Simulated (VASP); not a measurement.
# ZrPt3 (P1) in VASP: further runs, part 2 of 2

VASP 6.6.1.

**3. Single point, r2SCAN+D4**

This run uses another cell than the first one, of 16.23 Å³/atom.

POSCAR

```
ZrPt3
1.0
    4.0054636063     -0.0015926456     -0.0038964726
   -0.0015926456      4.0439074666     -0.0377627289
   -0.0038964726     -0.0377627289      4.0086789474
Zr Pt
1 3
Direct
    0.9967300000      0.9861900000      0.0070900000
    0.0297500000      0.4898000000      0.4875100000
    0.4797600000      0.0270100000      0.5122200000
    0.5229500000      0.4460600000      0.0437100000
```

INCAR.step1

```
SYSTEM = ZrPt3
ALGO = Normal ; EDIFF = 1E-4
ENCUT = 520 ; GGA = PE
ISMEAR = -1 ; LASPH = .True.
LCHARG = .False. ; LREAL = .False.
LWAVE = .True. ; NBANDS = 29
NELM = 80 ; PREC = Accurate
SIGMA = 0.05
```

INCAR.step2

```
SYSTEM = ZrPt3
ALGO = Normal ; EDIFF = 1E-6
ENCUT = 520 ; ISIF = 2
ISMEAR = -1 ; ISTART = 1
IVDW = 13 ; LASPH = .True.
LCHARG = .False. ; LMIXTAU = .True.
LREAL = .False. ; LWAVE = .False.
METAGGA = R2SCAN ; NBANDS = 29
NELM = 80 ; PREC = Accurate
SIGMA = 0.05 ; VDW_A1 = 0.51559235
VDW_A2 = 5.77342911 ; VDW_S6 = 1.0
VDW_S8 = 0.6018749
```

KPOINTS

```
k-points
0
Gamma
  4 4 4
  0 0 0
```

Potentials or basis: VASP PAW PBE potentials, release 64 (Zr_sv, Pt).

On the command line:

```console
cat potpaw_PBE.64/Zr_sv/POTCAR potpaw_PBE.64/Pt/POTCAR > POTCAR
cp INCAR.step1 INCAR
mpirun -np 1 vasp_std > vasp.out
cp INCAR.step2 INCAR
mpirun -np 1 vasp_std > vasp.out
```

OUTCAR:

```text
SYSTEM = ZrPt3
   EDIFF = 1E-6
   ENCUT = 520
   ISIF = 2
   ISMEAR = -1
   ISTART = 1
   IVDW = 13
   LASPH = .True.
   LREAL = .False.
   METAGGA = R2SCAN
   NELM = 80
   PREC = Accurate

 ion  position               nearest neighbor table
   1  0.997  0.986  0.007-   4 2.66   2 2.78   3 2.78   3 2.80   2 2.81   4 2.81   2 2.87   3 2.87
                             4 2.90   3 2.90   2 2.94   4 3.04
   2  0.030  0.490  0.488-   3 2.60   4 2.66   4 2.70   1 2.78   1 2.81   3 2.82   1 2.87   3 2.89
                             1 2.94   4 2.98   4 3.03   3 3.10
   3  0.480  0.027  0.512-   4 2.56   2 2.60   4 2.70   1 2.78   1 2.80   2 2.82   1 2.87   2 2.89
[... 981 lines left out ...]
  --------------------------------------------------------------------------------------
  -------------------------------------------------------------------------------------
  Total       2.80257     2.95051     3.48035    -1.29289    -0.60125    -0.17628
  in kB      69.15917    72.80992    85.88492   -31.90486   -14.83717    -4.35005
  external pressure =       75.95 kB  Pullay stress =        0.00 kB

 VOLUME and BASIS-vectors are now :
 -----------------------------------------------------------------------------
  energy-cutoff  :      520.00
  volume of cell :       64.93
      direct lattice vectors                 reciprocal lattice vectors
     4.005463606 -0.001592646 -0.003896473     0.249659267  0.000100600  0.000243619
    -0.001592646  4.043907467 -0.037762729     0.000100600  0.247307375  0.002329793
    -0.003896473 -0.037762729  4.008678947     0.000243619  0.002329793  0.249480924

 POSITION                                       TOTAL-FORCE (eV/Angst)
 -----------------------------------------------------------------------------------
      3.99077      3.98621     -0.01270         0.192902     -0.635031     -0.174581
      0.11648      1.96225      1.93566        -1.459459      1.013749      1.601942
      1.91962      0.08912      2.05044         1.472438     -3.020205      0.835404
      2.09378      1.80134      0.15634        -0.205881      2.641487     -2.262765
 -----------------------------------------------------------------------------------
    total drift:                                0.000063     -0.000082      0.000188

  FREE ENERGIE OF THE ION-ELECTRON SYSTEM (eV)
  ---------------------------------------------------
  free  energy   TOTEN  =      -181.7636879346 eV

  energy  without entropy=     -181.7611629780  energy(sigma->0) =     -181.76242546
```

OSZICAR.step1:

```text
N       E                     dE             d eps       ncg     rms          rms(c)
DAV:   1     0.303752780596E+03    0.30375E+03   -0.22239E+04  2088   0.143E+03
DAV:   2    -0.182581023555E+02   -0.32201E+03   -0.30890E+03  2281   0.351E+02
DAV:   3    -0.314497389902E+02   -0.13192E+02   -0.12964E+02  2902   0.635E+01
DAV:   4    -0.318183058388E+02   -0.36857E+00   -0.36783E+00  2782   0.920E+00
DAV:   5    -0.318254176880E+02   -0.71118E-02   -0.71114E-02  2562   0.115E+00    0.243E+01
DAV:   6    -0.304730663254E+02    0.13524E+01   -0.26616E+00  2178   0.107E+01    0.112E+01
DAV:   7    -0.302226272541E+02    0.25044E+00   -0.94081E-01  2528   0.590E+00    0.320E+00
DAV:   8    -0.301843139002E+02    0.38313E-01   -0.18377E-01  2350   0.265E+00    0.187E+00
DAV:   9    -0.301824989996E+02    0.18149E-02   -0.26687E-02  2296   0.132E+00    0.476E-01
DAV:  10    -0.301813136687E+02    0.11853E-02   -0.50834E-03  2276   0.680E-01    0.209E-01
DAV:  11    -0.301811590268E+02    0.15464E-03   -0.26740E-04  1620   0.145E-01    0.354E-02
DAV:  12    -0.301811663219E+02   -0.72951E-05   -0.46242E-05  1184   0.509E-02
   1 F= -.30181166E+02 E0= -.30179671E+02  d E =-.298976E-02
```

It took 1.8 min on 1 thread of Intel Xeon 6975P-C (Granite Rapids), shared host; peak memory 0.2 GiB.

Results:

- Free energy: -181.7637 eV
- Pressure: 7.6 GPa
- Largest force: 3.484 eV/Å
- Band gap on the k mesh: zero (bands 21 and 22 overlap by 1.61 eV)
- Dispersion energy per atom: -0.200 eV

Forces in eV/Å, atoms in the order of the input:
```
Zr   0.193 -0.635 -0.175
Pt  -1.459  1.014  1.602
Pt   1.472 -3.020  0.835
Pt  -0.206  2.641 -2.263
```

Caveat: the k points lie up to 0.39 Å⁻¹ apart, too coarse for converged energies and pressures of a metal; the PAW data sets were made with another functional, which shifts forces and pressure a little; spin-orbit coupling is left out, which moves the levels of the heavy elements.
